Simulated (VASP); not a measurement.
# ScZn (Pm-3m) in VASP: notebook

Aim: see how the results for ScZn move with the level of theory and the settings. Levels: BLYP+D3(BJ), PBEsol, r2SCAN+D4. Tasks: single point, relaxation of cell and atoms.

All numbers are computed with VASP 6.6.1; they aren't measurements. Logs are shortened: lines on timing, memory, paths and dates and some standing lists are left out, and cuts for length are marked.

### 1 The cell of the first run

It takes space group Pm-3m (No. 221, cubic). The conventional cell has a = 3.265 Å, b = 3.265 Å, c = 3.265 Å, α = 90.00°, β = 90.00°, γ = 90.00°. Within 3.7 Å of Sc (site symmetry m-3m) lie 8 Zn at 2.83 Å and 6 Sc at 3.27 Å. Zn (site symmetry m-3m) has 8 Sc at 2.83 Å and 6 Zn at 3.27 Å within 3.7 Å.

### 2 Single point, BLYP+D3(BJ)

The input, INCAR:

```
SYSTEM = ScZn
PREC     = Accurate       ! precision mode
ENCUT    = 520            ! plane-wave cutoff, eV
EDIFF    = 1E-6           ! SCF threshold, eV
ISMEAR   = -1             ! smearing method
SIGMA    = 0.1            ! smearing width, eV
LREAL    = .False.        ! projectors in reciprocal space
LASPH    = .True.         ! aspherical terms in the spheres
NELM     = 60             ! most SCF steps
ALGO     = Normal         ! electronic algorithm
ISIF     = 2              ! what is computed and relaxed
LWAVE    = .False.        ! write WAVECAR
LCHARG   = .True.         ! write CHGCAR
GGA      = B5             ! functional
ALDAX    = 1.0          
AGGAX    = 1.0          
AGGAC    = 1.0          
ALDAC    = 0.0          
IVDW     = 12             ! dispersion correction
VDW_S6   = 1.0          
VDW_S8   = 2.6996       
VDW_A1   = 0.4298       
VDW_A2   = 4.2359       
LELF     = .True.         ! ELF
LVHAR    = .True.       
NBANDS   = 18             ! bands
```

The input, KPOINTS:

```
Automatic mesh
0
Gamma
  9 9 9
  0 0 0
```

The input, POSCAR:

```
ScZn
1.0
    3.2651867134      0.0000000000      0.0000000000
    0.0000000000      3.2651867134      0.0000000000
    0.0000000000      0.0000000000      3.2651867134
Sc Zn
1 1
Direct
    0.0000000000      0.0000000000      0.0000000000
    0.5000000000      0.5000000000      0.5000000000
```

Potentials or basis: VASP PAW PBE potentials, release 64 (Sc_sv, Zn).

The run is started by

```
$ cat potpaw_PBE.64/Sc_sv/POTCAR potpaw_PBE.64/Zn/POTCAR > POTCAR
$ mpirun -np 1 vasp_std > vasp.out
```

OUTCAR:

```text
SYSTEM = ScZn
   PREC = Accurate
   ENCUT = 520
   EDIFF = 1E-6
   ISMEAR = -1
   LREAL = .False.
   LASPH = .True.
   NELM = 60
   ISIF = 2
   GGA = B5
   IVDW = 12
 IVDW          = 12

 ion  position               nearest neighbor table
   1  0.000  0.000  0.000-   2 2.83   2 2.83   2 2.83   2 2.83   2 2.83   2 2.83   2 2.83   2 2.83

   2  0.500  0.500  0.500-   1 2.83   1 2.83   1 2.83   1 2.83   1 2.83   1 2.83   1 2.83   1 2.83

  LATTYP: Found a simple cubic cell.
 ALAT       =     3.2651867134

  Lattice vectors:

 A1 = (   3.2651867134,   0.0000000000,   0.0000000000)
 A2 = (   0.0000000000,   3.2651867134,   0.0000000000)
 A3 = (   0.0000000000,   0.0000000000,   3.2651867134)

Analysis of symmetry for initial positions (statically):
=====================================================================
 Subroutine PRICEL returns:
 Original cell was already a primitive cell.

 Routine SETGRP: Setting up the symmetry group for a
 simple cubic supercell.

 Subroutine GETGRP returns: Found 48 space group operations
 (whereof 48 operations were pure point group operations)
 out of a pool of 48 trial point group operations.

The static configuration has the point symmetry O_h .

Analysis of symmetry for dynamics (positions and initial velocities):
=====================================================================
 Subroutine PRICEL returns:
 Original cell was already a primitive cell.

 Routine SETGRP: Setting up the symmetry group for a
 simple cubic supercell.

 Subroutine GETGRP returns: Found 48 space group operations
 (whereof 48 operations were pure point group operations)
 out of a pool of 48 trial point group operations.

The dynamic configuration has the point symmetry O_h .

 Subroutine INISYM returns: Found 48 space group operations
 (whereof 48 operations are pure point group operations),
 and found     1 'primitive' translations

----------------------------------------------------------------------------------------

                                     Primitive cell

  volume of cell :      34.8116

  direct lattice vectors                    reciprocal lattice vectors
     3.265186713  0.000000000  0.000000000     0.306261200  0.000000000  0.000000000
     0.000000000  3.265186713  0.000000000     0.000000000  0.306261200  0.000000000
     0.000000000  0.000000000  3.265186713     0.000000000  0.000000000  0.306261200

  length of vectors
     3.265186713  3.265186713  3.265186713     0.306261200  0.306261200  0.306261200

  position of ions in fractional coordinates (direct lattice)
     0.000000000  0.000000000  0.000000000
     0.500000000  0.500000000  0.500000000

  ion indices of the primitive-cell ions
   primitive index   ion index
                 1           1
                 2           2

----------------------------------------------------------------------------------------

 KPOINTS: Automatic mesh

Automatic generation of k-mesh.
 Grid dimensions read from file:
 generate k-points for:    9    9    9

 Generating k-lattice:

  Cartesian coordinates                     Fractional coordinates (reciprocal lattice)
     0.034029022  0.000000000  0.000000000     0.111111111  0.000000000  0.000000000
     0.000000000  0.034029022  0.000000000     0.000000000  0.111111111  0.000000000
     0.000000000  0.000000000  0.034029022     0.000000000  0.000000000  0.111111111

  Length of vectors
     0.034029022  0.034029022  0.034029022

  Shift w.r.t. Gamma in fractional coordinates (k-lattice)
     0.000000000  0.000000000  0.000000000

 Subroutine IBZKPT returns following result:
 ===========================================

 Found     35 irreducible k-points:

 Following reciprocal coordinates:
            Coordinates               Weight
  0.000000  0.000000  0.000000      1.000000
  0.111111  0.000000  0.000000      6.000000
  0.222222  0.000000  0.000000      6.000000
  0.333333  0.000000  0.000000      6.000000
  0.444444  0.000000  0.000000      6.000000
  0.111111  0.111111  0.000000     12.000000
[... 16 lines left out ...]
  0.333333  0.333333  0.111111     24.000000
  0.444444  0.333333  0.111111     48.000000
 [... further k-points ...]
   k-points           NKPTS =     35   k-points in BZ     NKDIM =     35   number of bands    NBANDS=     18
   number of dos      NEDOS =    301   number of ions     NIONS =      2
   total plane-waves  NPLWV =  13824
   dimension x,y,z NGX =    24 NGY =   24 NGZ =   24
   dimension x,y,z NGXF=    48 NGYF=   48 NGZF=   48
   ions per type =               1   1
   NGX,Y,Z   is equivalent  to a cutoff of  12.22, 12.22, 12.22 a.u.
   NGXF,Y,Z  is equivalent  to a cutoff of  24.44, 24.44, 24.44 a.u.
 SYSTEM =  ScZn
   PREC   = accura    normal or accurate (medium, high low for compatibility)
   ISTART =      0    job   : 0-new  1-cont  2-samecut
   ICHARG =      2    charge: 1-file 2-atom 10-const
   ISPIN  =      1    spin polarized calculation?
   LNONCOLLINEAR =      F non collinear calculations
   LSORBIT =      F    spin-orbit coupling
   LASPH  =      T    aspherical Exc in radial PAW
   ENCUT  =  520.0 eV  38.22 Ry    6.18 a.u.   6.07  6.07  6.07*2*pi/ulx,y,z
   NELM   =     60;   NELMIN=  2; NELMDL= -5     # of ELM steps
   EDIFF  = 0.1E-05   stopping-criterion for ELM
   LREAL  =      F    real-space projection
   EDIFFG = 0.1E-04   stopping-criterion for IOM
   NSW    =      0    number of steps for IOM
   IBRION =     -1    ionic relax: 0-MD 1-quasi-New 2-CG
   NFREE  =      0    steps in history (QN), initial steepest desc. (CG)
   ISIF   =      2    stress and relaxation
   ISYM   =      2    0-nonsym 1-usesym 2-fastsym
   POTIM  = 0.5000    time-step for ionic-motion
   TEBEG  =    0.0;   TEEND  =   0.0 temperature during run
   PSTRESS=    0.0 pullay stress
   NELECT =      23.0000    total number of electrons
   NUPDOWN=      -1.0000    fix difference up-down
   EMIN   =  10.00;   EMAX   =-10.00  energy-range for DOS
   EFERMI =   0.00;   METHOD = LEGACY
   ISMEAR =    -1;   SIGMA  =   0.10  broadening in eV -4-tet -1-fermi 0-gaus
   EFERMI_NEDOS =   21; number of points for ismear=-14 and -15
   IALGO  =     38    algorithm
   IMIX   =      4    mixing-type and parameters
     AMIX     =   0.40;   BMIX     =  1.00
     AMIX_MAG =   1.60;   BMIX_MAG =  1.00
  volume/ion in A,a.u.               =      17.41       117.46
  Fermi-wavevector in a.u.,A,eV,Ry     =   1.425857  2.694480 27.661587  2.033069
  Thomas-Fermi vector in A             =   2.546197
   LORBIT       =      0    0 simple, 1 ext, 2 COOP (PROOUT), +10 PAW based schemes
   GGA     = B5    functional components
   LHFCALC =     F    Hartree Fock is set to
   AEXX    =    0.0000 exact exchange contribution
   IVDW    =    12    specifies the selected vdW correction
   LEPSILON=     F    determine dielectric tensor
   LRPA    =     F    only Hartree local field effects (RPA)
 non-spin polarized calculation
  energy-cutoff  :      520.00
  volume of cell :       34.81
 maximum number of plane-waves:       952
   NGX = 13   NGY = 13   NGZ = 13

 number of electron      22.9999991 magnetization

 Free energy of the ion-electron system (eV)
  ---------------------------------------------------
  ext. energy  EPLUGINS =         0.00000000
  ---------------------------------------------------
  free energy    TOTEN  =        -6.41632078 eV

  energy without entropy =       -6.35302242  energy(sigma->0) =       -6.38467160

 E-fermi :   4.6178     XC(G=0): -10.6221

 val. band max:        4.6000259981   @ k =   0.4444   0.3333   0.0000
 cond. band min:       4.6325154105   @ k =   0.1111   0.0000   0.0000
 fundamental gap:      0.0324894124
 Fermi energy:         4.6177594992

 k-point     1 :       0.0000    0.0000    0.0000
  band No.  band energies     occupation
      1     -44.7582      2.00000
      2     -23.4417      2.00000
      3     -23.4417      2.00000
      4     -23.4417      2.00000
      5      -3.2535      2.00000
      6      -2.8806      2.00000
[... 10 lines left out ...]
     17      10.3853      0.00000
     18      10.3853      0.00000

 k-point     2 :       0.1111    0.0000    0.0000
  band No.  band energies     occupation
      1     -44.7557      2.00000
      2     -23.4693      2.00000
      3     -23.4394      2.00000
      4     -23.4394      2.00000
      5      -3.0631      2.00000
      6      -2.8689      2.00000
[... 10 lines left out ...]
     17      10.9221      0.00000
     18      10.9221      0.00000

 k-point     3 :       0.2222    0.0000    0.0000
  band No.  band energies     occupation
      1     -44.7493      2.00000
      2     -23.5386      2.00000
      3     -23.4336      2.00000
      4     -23.4336      2.00000
      5      -2.8389      2.00000
      6      -2.8159      2.00000
[... 10 lines left out ...]
     17      12.1044      0.00000
     18      12.1044      0.00000

 k-point     4 :       0.3333    0.0000    0.0000
  band No.  band energies     occupation
      1     -44.7421      2.00000
      2     -23.6163      2.00000
      3     -23.4271      2.00000
      4     -23.4271      2.00000
      5      -2.8047      2.00000
      6      -2.7322      2.00000
[... 375 lines left out ...]
      4     -23.4393      2.00000
      5      -2.7361      2.00000
      6      -2.7247      2.00000
[... 10 lines left out ...]
     17      11.4909      0.00000
     18      13.4829      0.00000

 k-point    23 :       0.3333    0.3333    0.1111
  band No.  band energies     occupation
      1     -44.7242      2.00000
      2     -23.5922      2.00000
      3     -23.5858      2.00000
      4     -23.4367      2.00000
      5      -2.7726      2.00000
      6      -2.7302      2.00000
[... 10 lines left out ...]
     17      10.2182      0.00000
     18      13.1762      0.00000

 k-point    24 :       0.4444    0.3333    0.1111
  band No.  band energies     occupation
      1     -44.7196      2.00000
      2     -23.6364      2.00000
      3     -23.5820      2.00000
      4     -23.4319      2.00000
      5      -2.8123      2.00000
      6      -2.7295      2.00000
[... 10 lines left out ...]
     17      10.3782      0.00000
     18      12.4004      0.00000

 [... further k-points ...]

------------------------ aborting loop because EDIFF is reached ----------------------------------------

 Edisp (eV)   -2.07539

 E8    (eV) :    -1.5576

  FORCE on cell =-STRESS in cart. coord.  units (eV):
  Direction    XX          YY          ZZ          XY          YZ          ZX
  --------------------------------------------------------------------------------------
  -------------------------------------------------------------------------------------
  Total       0.06225     0.06225     0.06225     0.00000     0.00000     0.00000
  in kB       2.86510     2.86510     2.86510     0.00000     0.00000     0.00000
  external pressure =        2.87 kB  Pullay stress =        0.00 kB

 VOLUME and BASIS-vectors are now :
 -----------------------------------------------------------------------------
  energy-cutoff  :      520.00
  volume of cell :       34.81
      direct lattice vectors                 reciprocal lattice vectors
     3.265186713  0.000000000  0.000000000     0.306261200  0.000000000  0.000000000
     0.000000000  3.265186713  0.000000000     0.000000000  0.306261200  0.000000000
     0.000000000  0.000000000  3.265186713     0.000000000  0.000000000  0.306261200

 POSITION                                       TOTAL-FORCE (eV/Angst)
 -----------------------------------------------------------------------------------
      0.00000      0.00000      0.00000         0.000000      0.000000      0.000000
      1.63259      1.63259      1.63259         0.000000      0.000000      0.000000
 -----------------------------------------------------------------------------------
    total drift:                                0.000000      0.000000     -0.000000

  FREE ENERGIE OF THE ION-ELECTRON SYSTEM (eV)
  ---------------------------------------------------
  free  energy   TOTEN  =        -8.4917090003 eV

  energy  without entropy=       -8.4284106430  energy(sigma->0) =       -8.46005982
```

Run time: 22 s. Hardware: 1 thread of AMD EPYC 7R13, shared host; peak memory 0.13 GiB.

Results:

| Item | Value |
| --- | --- |
| Free energy | -8.4917 eV |
| Pressure | 0.3 GPa |
| Band gap on the k mesh | zero (an odd number of electrons rules out a gap without spin polarisation) |
| Dispersion energy per atom | -1.038 eV |

Levels at points of the mesh, in eV from the Fermi level:
```
           k point  band 9  band 10  band 11  band 12  band 13  band 14  band 15  band 16
(0.00, 0.00, 0.00)   -7.15    -7.15     0.08     0.08     3.02     3.02     3.02     5.77
```

Caveat: the PAW data sets were made with another functional, which shifts forces and pressure a little.

### 3 Single point, PBEsol

This run uses another cell than the first one, of 18.00 Å³/atom.

The input, INCAR:

```
SYSTEM = ScZn
PREC = Accurate
ENCUT = 520
EDIFF = 1E-7
ISMEAR = -1
SIGMA = 0.1
LREAL = .False.
LASPH = .True.
NELM = 80
ALGO = Normal
ISIF = 2
LWAVE = .False.
LCHARG = .False.
GGA = PS
NBANDS = 18
```

The input, KPOINTS:

```
regular mesh
0
Gamma
  9 9 9
  0 0 0
```

The input, POSCAR:

```
ScZn
1.0
    3.3018168056      0.0000000000      0.0000000000
    0.0000000000      3.3018168056      0.0000000000
    0.0000000000      0.0000000000      3.3018168056
Sc Zn
1 1
Direct
    0.0000000000      0.0000000000      0.0000000000
    0.5000000000      0.5000000000      0.5000000000
```

Potentials or basis: VASP PAW PBE potentials, release 64 (Sc_sv, Zn).

The run is started by

```
$ cat potpaw_PBE.64/Sc_sv/POTCAR potpaw_PBE.64/Zn/POTCAR > POTCAR
$ mpirun -np 1 vasp_std > vasp.out
```

Run time: 22 s. Hardware: 1 thread of AMD EPYC 7R13, shared host; peak memory 0.14 GiB.

Results (log left out):

```
Free energy            : -8.9912 eV
Pressure               : 0.2 GPa
Band gap on the k mesh : zero (an odd number of electrons rules out a gap without spin polarisation)
```

Levels at points of the mesh, in eV from the Fermi level:
```tsv
k point	band 9	band 10	band 11	band 12	band 13	band 14	band 15	band 16
(0.00, 0.00, 0.00)	-6.89	-6.89	0.10	0.10	3.10	3.10	3.10	5.61
```

Caveat: the PAW data sets were made with another functional, which shifts forces and pressure a little.

### 4 Single point, r2SCAN+D4

This run uses another cell than the first one, of 18.30 Å³/atom.

The input, POSCAR:

```
ScZn
1.0
    3.3201068452      0.0000000000      0.0000000000
    0.0000000000      3.3201068452      0.0000000000
    0.0000000000      0.0000000000      3.3201068452
Sc Zn
1 1
Direct
    0.0000000000      0.0000000000      0.0000000000
    0.5000000000      0.5000000000      0.5000000000
```

The input, INCAR.step1:

```
PREC = Accurate
ENCUT = 520
ISMEAR = -1
SIGMA = 0.1
LREAL = F
LASPH = T
NELM = 60
NBANDS = 18
GGA = PE
ALGO = Normal
EDIFF = 1E-4
LWAVE = T
LCHARG = F
```

The input, INCAR.step2:

```
PREC = Accurate
ENCUT = 520
EDIFF = 1E-7
ISMEAR = -1
SIGMA = 0.1
LREAL = F
LASPH = T
NELM = 60
ALGO = Normal
ISIF = 2
LWAVE = F
LCHARG = F
METAGGA = R2SCAN
LMIXTAU = T
IVDW = 13
VDW_S6 = 1.0
VDW_S8 = 0.6018749
VDW_A1 = 0.51559235
VDW_A2 = 5.77342911
NBANDS = 18
ISTART = 1
```

The input, KPOINTS:

```
Automatic mesh
0
Gamma
  9 9 9
```

The run is started by

```
$ cat potpaw_PBE.64/Sc_sv/POTCAR potpaw_PBE.64/Zn/POTCAR > POTCAR
$ cp INCAR.step1 INCAR
$ mpirun -np 1 vasp_std > vasp.out
$ cp INCAR.step2 INCAR
$ mpirun -np 1 vasp_std > vasp.out
```

It took 81 s on 1 thread of AMD EPYC 7R13, shared host; peak memory 0.15 GiB.

Results (log left out):

```
Free energy                : -21.3338 eV
Pressure                   : 0.4 GPa
Band gap on the k mesh     : zero (an odd number of electrons rules out a gap without spin polarisation)
Dispersion energy per atom : -0.104 eV
```

Levels at points of the mesh, in eV from the Fermi level:
| k point | band 9 | band 10 | band 11 | band 12 | band 13 | band 14 | band 15 | band 16 |
| --- | --- | --- | --- | --- | --- | --- | --- | --- |
| (0.00, 0.00, 0.00) | -7.19 | -7.19 | 0.18 | 0.18 | 3.23 | 3.23 | 3.23 | 5.75 |

Caveat: the PAW data sets were made with another functional, which shifts forces and pressure a little.

(Part 1 of 2 ends here.)
